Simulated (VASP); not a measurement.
# KRb2RuF6 (Fm-3m) in VASP: single point with PBEsol

Aim: the single point of KRb2RuF6 with PBEsol.

Program: VASP 6.6.1. These are calculated values, not measurements. Logs are shortened: lines on timing, memory, paths and dates and some standing lists are left out, and cuts for length are marked.

## (1) The cell of the first run

It takes space group Fm-3m (No. 225, cubic). The conventional cell has a = 9.115 Å, b = 9.115 Å, c = 9.115 Å, α = 90.00°, β = 90.00°, γ = 90.00°. Within 3.3 Å of K (site symmetry m-3m) lie 6 F at 2.53 Å. Rb (site symmetry -43m) has 12 F at 3.23 Å and 4 K at 3.95 Å and 4 Ru at 3.95 Å within 4.3 Å. Within 2.7 Å of Ru (site symmetry m-3m) lie 6 F at 2.03 Å. Within 2.7 Å of F (site symmetry 4mm) lie 1 Ru at 2.03 Å and 1 K at 2.53 Å.

## (2) Single point, PBEsol

Contents of INCAR:

```
SYSTEM = KRb2RuF6
ALGO = Normal
EDIFF = 1E-6
ENCUT = 600
GGA = PS
GGA_COMPAT = .FALSE.
ISIF = 2
ISMEAR = -1
LASPH = .TRUE.
LCHARG = .FALSE.
LREAL = .FALSE.
LWAVE = .FALSE.
NBANDS = 52
NELM = 120
PREC = Accurate
SIGMA = 0.1
```

Contents of KPOINTS:

```
k-points
0
G
  5 5 5
  0 0 0
```

Contents of POSCAR:

```
KRb2RuF6
1.0
    0.0000000000      4.5576600000      4.5576600000
    4.5576600000      0.0000000000      4.5576600000
    4.5576600000      4.5576600000      0.0000000000
K Rb Ru F
1 2 1 6
Direct
    0.5000000000      0.5000000000      0.5000000000
    0.2500000000      0.2500000000      0.2500000000
    0.7500000000      0.7500000000      0.7500000000
    0.0000000000      0.0000000000      0.0000000000
    0.2223560000      0.2223560000      0.7776440000
    0.2223560000      0.7776440000      0.7776440000
    0.7776440000      0.7776440000      0.2223560000
    0.2223560000      0.7776440000      0.2223560000
    0.7776440000      0.2223560000      0.7776440000
    0.7776440000      0.2223560000      0.2223560000
```

Potentials or basis: VASP PAW PBE potentials, release 64 (K_sv, Rb_sv, Ru_pv, F).

Run with:

```console
$ cat potpaw_PBE.64/K_sv/POTCAR potpaw_PBE.64/Rb_sv/POTCAR potpaw_PBE.64/Ru_pv/POTCAR potpaw_PBE.64/F/POTCAR > POTCAR
$ mpirun -np 1 vasp_std > vasp.out
```

OUTCAR:

```text
SYSTEM = KRb2RuF6
   EDIFF = 1E-6
   ENCUT = 600
   GGA = PS
   ISIF = 2
   ISMEAR = -1
   LASPH = .TRUE.
   LREAL = .FALSE.
   NELM = 120
   PREC = Accurate

 ion  position               nearest neighbor table
   1  0.500  0.500  0.500-   5 2.53   6 2.53   7 2.53   8 2.53   9 2.53  10 2.53   2 3.95   2 3.95
                             2 3.95   3 3.95   2 3.95   3 3.95   3 3.95   3 3.95
   2  0.250  0.250  0.250-   7 3.23   9 3.23  10 3.23   6 3.23   7 3.23   8 3.23   6 3.23   9 3.23
                             8 3.23  10 3.23   5 3.23   5 3.23   1 3.95   4 3.95   4 3.95   4 3.95
   3  0.750  0.750  0.750-   6 3.23   9 3.23   8 3.23  10 3.23   5 3.23   9 3.23  10 3.23   5 3.23
                             6 3.23   8 3.23   7 3.23   7 3.23   4 3.95   1 3.95   1 3.95   4 3.95
   4  0.000  0.000  0.000-   5 2.03   6 2.03   7 2.03   8 2.03   9 2.03  10 2.03   3 3.95   3 3.95
                             2 3.95   3 3.95   3 3.95   2 3.95   2 3.95   2 3.95
   5  0.222  0.222  0.778-   4 2.03   1 2.53   3 3.23   3 3.23   2 3.23   2 3.23
   6  0.222  0.778  0.778-   4 2.03   1 2.53   3 3.23   3 3.23   2 3.23   2 3.23
   7  0.778  0.778  0.222-   4 2.03   1 2.53   2 3.23   2 3.23   3 3.23   3 3.23
   8  0.222  0.778  0.222-   4 2.03   1 2.53   3 3.23   2 3.23   3 3.23   2 3.23
   9  0.778  0.222  0.778-   4 2.03   1 2.53   3 3.23   3 3.23   2 3.23   2 3.23
  10  0.778  0.222  0.222-   4 2.03   1 2.53   3 3.23   2 3.23   3 3.23   2 3.23

  LATTYP: Found a face centered cubic cell.
 ALAT       =     9.1153200000

  Lattice vectors:

 A1 = (   0.0000000000,   4.5576600000,   4.5576600000)
 A2 = (   4.5576600000,   0.0000000000,   4.5576600000)
 A3 = (   4.5576600000,   4.5576600000,   0.0000000000)

Analysis of symmetry for initial positions (statically):
=====================================================================
 Subroutine PRICEL returns:
 Original cell was already a primitive cell.

 Routine SETGRP: Setting up the symmetry group for a
 face centered cubic supercell.

 Subroutine GETGRP returns: Found 48 space group operations
 (whereof 48 operations were pure point group operations)
 out of a pool of 48 trial point group operations.

The static configuration has the point symmetry O_h .

Analysis of symmetry for dynamics (positions and initial velocities):
=====================================================================
 Subroutine PRICEL returns:
 Original cell was already a primitive cell.

 Routine SETGRP: Setting up the symmetry group for a
 face centered cubic supercell.

 Subroutine GETGRP returns: Found 48 space group operations
 (whereof 48 operations were pure point group operations)
 out of a pool of 48 trial point group operations.

The dynamic configuration has the point symmetry O_h .

 Subroutine INISYM returns: Found 48 space group operations
 (whereof 48 operations are pure point group operations),
 and found     1 'primitive' translations

----------------------------------------------------------------------------------------

                                     Primitive cell

  volume of cell :     189.3458

  direct lattice vectors                    reciprocal lattice vectors
     0.000000000  4.557660000  4.557660000    -0.109705419  0.109705419  0.109705419
     4.557660000  0.000000000  4.557660000     0.109705419 -0.109705419  0.109705419
     4.557660000  4.557660000  0.000000000     0.109705419  0.109705419 -0.109705419

  length of vectors
     6.445504585  6.445504585  6.445504585     0.190015360  0.190015360  0.190015360

  position of ions in fractional coordinates (direct lattice)
     0.500000000  0.500000000  0.500000000
     0.250000000  0.250000000  0.250000000
     0.750000000  0.750000000  0.750000000
     0.000000000  0.000000000  0.000000000
     0.222356000  0.222356000  0.777644000
     0.222356000  0.777644000  0.777644000
     0.777644000  0.777644000  0.222356000
     0.222356000  0.777644000  0.222356000
     0.777644000  0.222356000  0.777644000
     0.777644000  0.222356000  0.222356000

  ion indices of the primitive-cell ions
   primitive index   ion index
                 1           1
                 2           2
                 3           3
                 4           4
                 5           5
                 6           6
                 7           7
                 8           8
                 9           9
                10          10

----------------------------------------------------------------------------------------

 KPOINTS: k-points

Automatic generation of k-mesh.
 Grid dimensions read from file:
 generate k-points for:    5    5    5

 Generating k-lattice:

  Cartesian coordinates                     Fractional coordinates (reciprocal lattice)
    -0.021941084  0.021941084  0.021941084     0.200000000  0.000000000  0.000000000
     0.021941084 -0.021941084  0.021941084     0.000000000  0.200000000  0.000000000
     0.021941084  0.021941084 -0.021941084     0.000000000  0.000000000  0.200000000

  Length of vectors
     0.038003072  0.038003072  0.038003072

  Shift w.r.t. Gamma in fractional coordinates (k-lattice)
     0.000000000  0.000000000  0.000000000

 Subroutine IBZKPT returns following result:
 ===========================================

 Found     10 irreducible k-points:

 Following reciprocal coordinates:
            Coordinates               Weight
  0.000000  0.000000  0.000000      1.000000
  0.200000  0.000000  0.000000      8.000000
  0.400000  0.000000  0.000000      8.000000
  0.200000  0.200000  0.000000      6.000000
  0.400000  0.200000  0.000000     24.000000
 -0.400000  0.200000  0.000000     24.000000
 -0.200000  0.200000  0.000000     12.000000
  0.400000  0.400000  0.000000      6.000000
 -0.400000  0.400000  0.000000     12.000000
 -0.400000  0.400000  0.200000     24.000000
   k-points           NKPTS =     10   k-points in BZ     NKDIM =     10   number of bands    NBANDS=     52
   number of dos      NEDOS =    301   number of ions     NIONS =     10
   total plane-waves  NPLWV = 157464
   dimension x,y,z NGX =    54 NGY =   54 NGZ =   54
   dimension x,y,z NGXF=   108 NGYF=  108 NGZF=  108
   ions per type =               1   2   1   6
   NGX,Y,Z   is equivalent  to a cutoff of  13.93, 13.93, 13.93 a.u.
   NGXF,Y,Z  is equivalent  to a cutoff of  27.86, 27.86, 27.86 a.u.
 SYSTEM =  KRb2RuF6
   PREC   = accura    normal or accurate (medium, high low for compatibility)
   ISTART =      0    job   : 0-new  1-cont  2-samecut
   ICHARG =      2    charge: 1-file 2-atom 10-const
   ISPIN  =      1    spin polarized calculation?
   LNONCOLLINEAR =      F non collinear calculations
   LSORBIT =      F    spin-orbit coupling
   LASPH  =      T    aspherical Exc in radial PAW
   ENCUT  =  600.0 eV  44.10 Ry    6.64 a.u.  12.87 12.87 12.87*2*pi/ulx,y,z
   NELM   =    120;   NELMIN=  2; NELMDL= -5     # of ELM steps
   EDIFF  = 0.1E-05   stopping-criterion for ELM
   LREAL  =      F    real-space projection
   EDIFFG = 0.1E-04   stopping-criterion for IOM
   NSW    =      0    number of steps for IOM
   IBRION =     -1    ionic relax: 0-MD 1-quasi-New 2-CG
   NFREE  =      0    steps in history (QN), initial steepest desc. (CG)
   ISIF   =      2    stress and relaxation
   ISYM   =      2    0-nonsym 1-usesym 2-fastsym
   POTIM  = 0.5000    time-step for ionic-motion
   TEBEG  =    0.0;   TEEND  =   0.0 temperature during run
   PSTRESS=    0.0 pullay stress
   NELECT =      83.0000    total number of electrons
   NUPDOWN=      -1.0000    fix difference up-down
   EMIN   =  10.00;   EMAX   =-10.00  energy-range for DOS
   EFERMI =   0.00;   METHOD = LEGACY
   ISMEAR =    -1;   SIGMA  =   0.10  broadening in eV -4-tet -1-fermi 0-gaus
   EFERMI_NEDOS =   21; number of points for ismear=-14 and -15
   IALGO  =     38    algorithm
   IMIX   =      4    mixing-type and parameters
     AMIX     =   0.40;   BMIX     =  1.00
     AMIX_MAG =   1.60;   BMIX_MAG =  1.00
  volume/ion in A,a.u.               =      18.93       127.78
  Fermi-wavevector in a.u.,A,eV,Ry     =   1.243604  2.350072 21.042118  1.546552
  Thomas-Fermi vector in A             =   2.377908
   LORBIT       =      0    0 simple, 1 ext, 2 COOP (PROOUT), +10 PAW based schemes
   GGA     = PS    functional components
   LHFCALC =     F    Hartree Fock is set to
   AEXX    =    0.0000 exact exchange contribution
   IVDW    =     0    specifies the selected vdW correction
   LEPSILON=     F    determine dielectric tensor
   LRPA    =     F    only Hartree local field effects (RPA)
 non-spin polarized calculation
  energy-cutoff  :      600.00
  volume of cell :      189.35
 maximum number of plane-waves:      6338
 NGX is ok and might be reduce to    54
   NGX = 25   NGY = 25   NGZ = 25

 number of electron      82.9999967 magnetization

 Free energy of the ion-electron system (eV)
  ---------------------------------------------------
  ext. energy  EPLUGINS =         0.00000000
  ---------------------------------------------------
  free energy    TOTEN  =       -48.47913910 eV

  energy without entropy =      -48.21271251  energy(sigma->0) =      -48.34592580

 E-fermi :   1.2384     XC(G=0):  -8.7340

 val. band max:        1.1225331481   @ k =  -0.4000   0.4000   0.0000
 cond. band min:       3.2377868047   @ k =  -0.4000   0.4000   0.0000
 fundamental gap:      2.1152536567
 Fermi energy:         1.2384169039

 k-point     1 :       0.0000    0.0000    0.0000
  band No.  band energies     occupation
      1     -41.7193      2.00000
      2     -41.7193      2.00000
      3     -41.7193      2.00000
      4     -27.8866      2.00000
      5     -25.5154      2.00000
      6     -25.4914      2.00000
[... 44 lines left out ...]
     51       7.9811      0.00000
     52       7.9811      0.00000
[... 493 lines left out ...]
     51       7.9385      0.00000
     52       8.1184      0.00000

------------------------ aborting loop because EDIFF is reached ----------------------------------------

  FORCE on cell =-STRESS in cart. coord.  units (eV):
  Direction    XX          YY          ZZ          XY          YZ          ZX
  --------------------------------------------------------------------------------------
  -------------------------------------------------------------------------------------
  Total       -3.8015859     -3.8015859     -3.8015859      0.0000000      0.0000000      0.0000000
  in kB      -32.1676710    -32.1676710    -32.1676710      0.0000000      0.0000000      0.0000000
  external PRESSURE =     -32.1676710 kB  Pullay stress =       0.0000000 kB

 VOLUME and BASIS-vectors are now :
 -----------------------------------------------------------------------------
  energy-cutoff  :      600.00
  volume of cell :      189.35
      direct lattice vectors                 reciprocal lattice vectors
     0.000000000  4.557660000  4.557660000    -0.109705419  0.109705419  0.109705419
     4.557660000  0.000000000  4.557660000     0.109705419 -0.109705419  0.109705419
     4.557660000  4.557660000  0.000000000     0.109705419  0.109705419 -0.109705419

 POSITION                                       TOTAL-FORCE (eV/Angst)
 -----------------------------------------------------------------------------------
      4.55766      4.55766      4.55766        -0.000000      0.000000     -0.000000
      2.27883      2.27883      2.27883        -0.000000      0.000000     -0.000000
      6.83649      6.83649      6.83649         0.000000      0.000000     -0.000000
      0.00000      0.00000      0.00000         0.000000      0.000000     -0.000000
      4.55766      4.55766      2.02685         0.000000      0.000000     -0.407314
      7.08847      4.55766      4.55766         0.407314      0.000000     -0.000000
      4.55766      4.55766      7.08847         0.000000      0.000000      0.407314
      4.55766      2.02685      4.55766         0.000000     -0.407314     -0.000000
      4.55766      7.08847      4.55766         0.000000      0.407314     -0.000000
      2.02685      4.55766      4.55766        -0.407314      0.000000     -0.000000
 -----------------------------------------------------------------------------------
    total drift:                               -0.000000     -0.000000     -0.000000

  FREE ENERGIE OF THE ION-ELECTRON SYSTEM (eV)
  ---------------------------------------------------
  free  energy   TOTEN  =       -48.4791390984 eV

  energy  without entropy=      -48.2127125075  energy(sigma->0) =      -48.34592580
```

Run time: 4 min. Hardware: 1 thread of Intel Xeon 8481C, shared host; peak memory 0.46 GiB.

Results:

```yaml
Free_energy: -48.4791 eV
Pressure: -3.2 GPa
Largest_force: 0.407 eV/Å
Band_gap_on_the_k_mesh: zero (an odd number of electrons rules out a gap without spin polarisation)
```

Forces in eV/Å, atoms in the order of the input:
```
K    0.000  0.000  0.000
Rb   0.000  0.000  0.000
Rb   0.000  0.000  0.000
Ru   0.000  0.000  0.000
F    0.000  0.000 -0.407
F    0.407  0.000  0.000
F    0.000  0.000  0.407
F    0.000 -0.407  0.000
F    0.000  0.407  0.000
F   -0.407  0.000  0.000
```

Levels at points of the mesh, in eV from the Fermi level:
```tsv
k point	band 40	band 41	band 42	band 43	band 44	band 45
(0.00, 0.00, 0.00)	-0.22	-0.22	-0.22	2.12	2.12	2.46
```

Caveat: the cell stands under tension; the PAW data sets were made with another functional, which shifts forces and pressure a little; an odd number of electrons without spin polarisation forces a metal; a magnetic or distorted state may lie lower.

The gap in the log of VASP goes by the Fermi energy; the results here count the filled bands.